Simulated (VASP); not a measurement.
**A vacancy on the Se site in PtSe2 (Sudovikovite)**

Aim: the formation energy and local structure of a vacancy on the Se site in PtSe2 (Sudovikovite). The start is a cell from a database of measured crystal structures.

Program: VASP 6.6.1. Level of theory: LDA; plane waves and PAW (Pt, Se), in the first sound run; inputs show where later runs differ. Results are calculated unless marked as measured.

This is a report of a sequence of runs, with most program output left out.

The database entry behind the starting cell has ideal inner coordinates that were not refined, so it need not match the best structure at ambient conditions.

## Step 1: The host crystal

Symmetry: P-3m1, No. 164, trigonal system. Conventional cell: a = 3.724 Å, b = 3.724 Å, c = 5.062 Å, α = 90.00°, β = 90.00°, γ = 120.00°. Nearest to Pt lie 6 Se at 2.49 Å. Nearest to Se lie 3 Pt at 2.49 Å. Farther neighbours and most contacts between anions are not listed.

## Step 2: The host at zero pressure

First cell and atoms are relaxed at a raised cutoff, so that later runs start from this functional's own cell.

File INCAR:

```
SYSTEM = PtSe2
PREC = Accurate
ENCUT = 350
EDIFF = 1E-06
NELM = 120
ISMEAR = 0
SIGMA = 0.05
LREAL = .FALSE.
ALGO = Normal
GGA = CA
NBANDS = 17
LASPH = .TRUE.
LORBIT = 11
LWAVE = .FALSE.
LCHARG = .FALSE.
KPAR = 4
IBRION = 2
NSW = 40
ISIF = 3
EDIFFG = -0.02
POTIM = 0.4
```

File POSCAR:

```
PtSe2
1.0
    3.7240000000      0.0000000000      0.0000000000
   -1.8620000000      3.2250786037      0.0000000000
    0.0000000000      0.0000000000      5.0620000000
Pt Se
1 2
Direct
    0.0000000000      0.0000000000      0.0000000000
    0.6666666667      0.3333333333      0.7500000000
    0.3333333333      0.6666666667      0.2500000000
```

File KPOINTS:

```
Automatic mesh
0
Gamma
6 6 4
0 0 0
```

PAW data sets: Pt and Se (LDA family, release 64).

Launch:

```sh
> mpirun -np 4 vasp_std
```

Elapsed: 17 s, on 4 MPI ranks of Intel Xeon 6975P-C (Granite Rapids), shared host; peak memory 0.54 GiB.

The k-mesh is coarse for a metal. The run keeps the 12 symmetry operations of its start, so it cannot find a distortion of lower symmetry.

The steps of the relaxation:

```
step  energy less that of the first step (eV)  largest force (eV/Å)  pressure (GPa)  volume (Å³)
   1                                   0.0000                0.2412           -0.24        60.80
   2                                  -0.0065                0.2072           -0.58        60.58
   3                                  -0.0230                0.0476           -1.41        59.92
   4                                  -0.0264                0.3609           -2.60        58.58
   5                                  -0.0306                0.1517           -2.08        59.23
   6                                  -0.0335                0.1372           -1.67        58.91
   7                                  -0.0377                0.0957           -0.28        57.96
   8                                  -0.0377                0.0932           -0.15        57.89
   9                                  -0.0379                0.0794           -0.09        57.90
  10                                  -0.0384                0.0384           -0.03        57.94
  11                                  -0.0384                0.0436            0.19        58.02
  12                                  -0.0385                0.0064            0.09        57.98
  13                                  -0.0386                0.0017           -0.02        58.02
```

```csv
"conventional cell, symmetrised",before,after,change
a (Å),3.724,3.736,+0.3 %
b (Å),3.724,3.736,+0.3 %
c (Å),5.062,4.800,-5.2 %
volume (Å³/atom),20.27,19.34,-4.6 %
```

The atoms that moved most (Å, as changes of fractional coordinates times the final cell):

```
atom     dx     dy      dz  length
 Se2  0.000  0.000  -0.069   0.069
 Se3  0.000  0.000   0.069   0.069
```

Final coordinates:

```xyz
3
Lattice="3.7358 0.0000 0.0000 -1.8679 3.2353 0.0000 0.0000 0.0000 4.8005" Properties=species:S:1:pos:R:3 pbc="T T T"
Pt    0.0000    0.0000    0.0000
Se    1.8679    1.0784    3.5314
Se    0.0000    2.1569    1.2691
```

This step gave:

```yaml
electronic_cycles: 82
electrons: 22
free_energy_toten: -17.10 eV
energy_at_zero_smearing: -17.10 eV
fermi_energy: 7.007 eV
labelled_metallic_from_the_levels_on_this_mesh: yes
```

The run ended after 13 ionic steps, 0.039 eV below its first step, once forces and stress met EDIFFG = -0.02.

An edge changed by 5 % against the database cell. In a metal the coarse mesh may share the blame.

## Step 3: The perfect supercell

System of this step: PtSe2 (Sudovikovite). It takes space group P-3m1 (No. 164, trigonal). Conventional cell: a = 3.736 Å, b = 3.736 Å, c = 4.800 Å, α = 90.00°, β = 90.00°, γ = 120.00°. Nearest to Pt lie 6 Se at 2.50 Å. Se has 3 Pt at 2.50 Å nearest. Farther neighbours and most contacts between anions are not listed.

The same cell, mesh and cutoff without the defect give the energy to subtract and, in a gapped host, the band edges to count from, so that most errors cancel.

File INCAR:

```
SYSTEM = PtSe2
PREC = Normal
ENCUT = 300
EDIFF = 1E-05
NELM = 120
ISMEAR = 1
SIGMA = 0.2
LREAL = Auto
ALGO = Fast
GGA = CA
NBANDS = 160
LASPH = .TRUE.
LORBIT = 11
LWAVE = .FALSE.
LCHARG = .FALSE.
KPAR = 4
```

File POSCAR:

```
PtSe2
1.0
   -5.6036780825      3.2352850494      4.8004896170
    5.6036780825     -3.2352850494      4.8004896170
    5.6036780823      9.7058551482    -14.4014688510
Pt Se
12 24
Direct
    0.0000000000      0.0000000000      0.0000000000
    0.5000000000      0.5000000000      0.0000000000
    0.5000000000      0.0000000000      0.1666666667
    0.0000000000      0.5000000000      0.1666666667
    0.0000000000      0.0000000000      0.3333333333
    0.5000000000      0.5000000000      0.3333333333
    0.5000000000      0.0000000000      0.5000000000
    0.0000000000      0.5000000000      0.5000000000
    0.0000000000      0.0000000000      0.6666666667
    0.5000000000      0.5000000000      0.6666666667
    0.5000000000      0.0000000000      0.8333333333
    0.0000000000      0.5000000000      0.8333333333
    0.5344865625      0.7011532292      0.1666666667
    0.0344865625      0.2011532292      0.1666666667
    0.0344865625      0.7011532292      0.3333333333
    0.5344865625      0.2011532292      0.3333333333
    0.5344865625      0.7011532292      0.5000000000
    0.0344865625      0.2011532292      0.5000000000
    0.0344865625      0.7011532292      0.6666666667
    0.5344865625      0.2011532292      0.6666666667
    0.5344865625      0.7011532292      0.8333333333
    0.0344865625      0.2011532292      0.8333333333
    0.0344865625      0.7011532292      0.0000000000
    0.5344865625      0.2011532292      0.0000000000
    0.4655134375      0.2988467708      0.1666666667
    0.9655134375      0.7988467708      0.1666666667
    0.9655134375      0.2988467708      0.3333333333
    0.4655134375      0.7988467708      0.3333333333
    0.4655134375      0.2988467708      0.5000000000
    0.9655134375      0.7988467708      0.5000000000
    0.9655134375      0.2988467708      0.6666666667
    0.4655134375      0.7988467708      0.6666666667
    0.4655134375      0.2988467708      0.8333333333
    0.9655134375      0.7988467708      0.8333333333
    0.9655134375      0.2988467708      0.0000000000
    0.4655134375      0.7988467708      0.0000000000
```

File KPOINTS:

```
Automatic mesh
0
Gamma
4 4 4
0 0 0
```

Launch:

```sh
> mpirun -np 4 vasp_std
```

It took 3 min on 4 MPI ranks; peak memory 3 GiB.

Numbers from this step:

| Quantity | Value |
| --- | --- |
| electronic cycles | 14 |
| electrons | 264 |
| free energy (TOTEN) | -205.1206 eV |
| energy at zero smearing | -205.1199 eV |
| Fermi energy | 7.019 eV |

The host is treated as a metal, as its relaxation found a gap under 0.3 eV or none, and only the neutral defect is run.

## Step 4: Reference Se

This step: LDA; plane waves and PAW (Se) (VASP 6.6.1).

System of this step: Se. It takes space group P3_121 (No. 152, trigonal). The conventional cell has a = 4.505 Å, b = 4.505 Å, c = 4.979 Å, α = 90.00°, β = 90.00°, γ = 120.00°. Se has 2 Se at 2.38 Å nearest.

The reference for Se is its crystal, relaxed at the cutoff of the large cell.

File INCAR:

```
SYSTEM = Se
PREC = Normal
ENCUT = 300
EDIFF = 1E-05
NELM = 120
ISMEAR = 0
SIGMA = 0.1
LREAL = Auto
ALGO = Fast
GGA = CA
NBANDS = 15
LORBIT = 11
LWAVE = .FALSE.
LCHARG = .FALSE.
KPAR = 4
LASPH = .TRUE.
IBRION = 2
NSW = 25
ISIF = 3
EDIFFG = -0.02
POTIM = 0.4
```

File POSCAR:

```
Se
1.0
    4.5048207049      0.0000000000      0.0000000000
   -2.2524103524      3.9012891699      0.0000000000
    0.0000000000      0.0000000000      4.9787963167
Se
3
Direct
    0.2178929800      0.0000000000      0.3333333300
    0.0000000000      0.2178929800      0.6666666700
    0.7821070200      0.7821070200      0.0000000000
```

File KPOINTS:

```
Automatic mesh
0
Gamma
7 7 6
0 0 0
```

PAW data sets: Se (LDA family, release 64).

Launch:

```sh
> mpirun -np 4 vasp_std
```

Run time: 22 s. Hardware: 4 MPI ranks; peak memory 0.57 GiB; 73 s of CPU time.

The gap is read on the k-mesh alone, so it is an upper bound where the band edges lie off the mesh. After so large a change of volume the plane waves of the start cell no longer fit, so the final stress carries a basis-set error. The run keeps the 6 symmetry operations of its start, so it cannot find a distortion of lower symmetry.

Relaxation path:

```csv
step,energy less that of the first step (eV),largest force (eV/Å),pressure (GPa),volume (Å³)
1,0.0000,0.1239,-2.02,87.50
2,-0.0330,0.5031,-0.24,83.83
3,-0.0360,0.6696,0.58,82.37
4,-0.0580,0.6375,0.65,81.11
5,-0.1155,0.5698,1.05,77.37
6,-0.1760,0.5105,3.16,70.18
7,-0.2257,0.0512,0.21,70.91
8,-0.2291,0.0926,-0.79,71.19
9,-0.2291,0.0813,-0.73,71.17
10,-0.2343,0.0734,-0.61,70.71
11,-0.2432,0.0405,-0.20,69.30
12,-0.2438,0.0288,0.00,68.77
13,-0.2438,0.0307,-0.03,68.86
14,-0.2438,0.0319,-0.04,68.90
15,-0.2439,0.0124,0.07,68.90
16,-0.2439,0.0055,0.10,68.90
17,-0.2440,0.0065,0.01,69.04
```

```csv
cell as run,before,after,change
a (Å),4.505,3.943,-12.5 %
b (Å),4.505,3.943,-12.5 %
c (Å),4.979,5.127,+3.0 %
volume (Å³/atom),29.17,23.01,-21.1 %
```

The atoms that moved most (Å, as changes of fractional coordinates times the final cell):

| atom | dx | dy | dz | length |
| --- | --- | --- | --- | --- |
| Se2 | -0.076 | 0.132 | 0.000 | 0.152 |
| Se3 | -0.076 | -0.132 | 0.000 | 0.152 |
| Se1 | 0.152 | 0.000 | 0.000 | 0.152 |

Final coordinates:

```cif
data_structure
_symmetry_space_group_name_H-M 'P 1'
_symmetry_Int_Tables_number 1
_cell_length_a 3.9432
_cell_length_b 3.9432
_cell_length_c 5.1270
_cell_angle_alpha 90.000
_cell_angle_beta 90.000
_cell_angle_gamma 120.000
_cell_volume 69.04
loop_
_atom_site_label
_atom_site_type_symbol
_atom_site_fract_x
_atom_site_fract_y
_atom_site_fract_z
_atom_site_occupancy
Se1 Se 0.25653 0.00000 0.33333 1
Se2 Se 0.00000 0.25653 0.66667 1
Se3 Se 0.74347 0.74347 0.00000 1
```

This step gave:

- electronic cycles: 91
- electrons: 18
- free energy (TOTEN): -12.48 eV
- Fermi energy: 4.771 eV
- labelled metallic, from the levels on this mesh: no
- gap on the k-mesh: 0.8097 eV
- least direct gap on the k-mesh: 1.018 eV

The run ended after 17 ionic steps, 0.244 eV below its first step, once forces and stress met EDIFFG = -0.02.

Energy at zero smearing: -12.48036 eV.

## Step 5: Reference Pt

This step: LDA; plane waves and PAW (Pt) (VASP 6.6.1).

System of this step: Pt. It takes space group Fm-3m (No. 225, cubic). Conventional cell: a = 3.920 Å, b = 3.920 Å, c = 3.920 Å, α = 90.00°, β = 90.00°, γ = 90.00°. Pt has 12 Pt at 2.77 Å nearest.

Pt is not exchanged here; its energy serves the host's formation enthalpy.

File INCAR:

```
SYSTEM = Pt
PREC = Normal
ENCUT = 300
EDIFF = 1E-05
NELM = 120
ISMEAR = 1
SIGMA = 0.1
LREAL = Auto
ALGO = Fast
GGA = CA
NBANDS = 11
LASPH = .TRUE.
LORBIT = 11
LWAVE = .FALSE.
LCHARG = .FALSE.
KPAR = 4
IBRION = 2
NSW = 25
ISIF = 3
EDIFFG = -0.02
POTIM = 0.4
```

File POSCAR:

```
Pt
1.0
    0.0000000000      1.9600000000      1.9600000000
    1.9600000000      0.0000000000      1.9600000000
    1.9600000000      1.9600000000      0.0000000000
Pt
1
Direct
    0.0000000000      0.0000000000      0.0000000000
```

File KPOINTS:

```
Automatic mesh
0
Gamma
12 12 12
0 0 0
```

The projector-augmented-wave data sets are Pt (LDA family, release 64).

Launch:

```sh
> mpirun -np 4 vasp_std
```

Wall time 3 s (4 MPI ranks); peak memory 0.38 GiB.

The run keeps the 48 symmetry operations of its start, so it cannot find a distortion of lower symmetry.

Relaxation path:

| step | energy less that of the first step (eV) | largest force (eV/Å) | pressure (GPa) | volume (Å³) |
| --- | --- | --- | --- | --- |
| 1 | 0.0000 | 0.0000 | -5.71 | 15.06 |
| 2 | 0.0232 | 0.0000 | 15.10 | 14.14 |
| 3 | -0.0053 | 0.0000 | -0.43 | 14.78 |
| 4 | -0.0054 | 0.0000 | -0.08 | 14.76 |

```
conventional cell, symmetrised  before  after  change
                         a (Å)   3.920  3.894  -0.7 %
                         b (Å)   3.920  3.894  -0.7 %
                         c (Å)   3.920  3.894  -0.7 %
              volume (Å³/atom)   15.06  14.76  -2.0 %
```

The relaxed structure:

```cif
data_structure
_symmetry_space_group_name_H-M 'P 1'
_symmetry_Int_Tables_number 1
_cell_length_a 2.7532
_cell_length_b 2.7532
_cell_length_c 2.7532
_cell_angle_alpha 60.000
_cell_angle_beta 60.000
_cell_angle_gamma 60.000
_cell_volume 14.76
loop_
_atom_site_label
_atom_site_type_symbol
_atom_site_fract_x
_atom_site_fract_y
_atom_site_fract_z
_atom_site_occupancy
Pt1 Pt 0.00000 0.00000 0.00000 1
```

Numbers from this step:

| Item | Value |
| --- | --- |
| electronic cycles | 26 |
| electrons | 10 |
| free energy (TOTEN) | -7.515 eV |
| energy at zero smearing | -7.514 eV |
| Fermi energy | 11.60 eV |
| labelled metallic, from the levels on this mesh | yes |

The run ended after 4 ionic steps, 0.005 eV below its first step, once forces and stress met EDIFFG = -0.02.

Energy at zero smearing: -7.51428 eV.

(Part 1 of 2 ends here.)

[Lines on the potential files, build, host, timing and source positions are cut from VASP's logs without a mark.]

[Logs are printed without paths, hosts, clocks, repeated set-up lines and the standing remarks that a program may print on its own settings, such as how far it seeks lower states.]

[Hosts, paths, dates, database ids (printed as entryN), source tags and the programs' standing remarks are cut or masked in the printed files.]

[In band tables of VASP the shares of atoms and orbitals are scaled to a sum of 1 inside the atoms' spheres.]

[Runs that stopped without an error message from VASP are left out.]
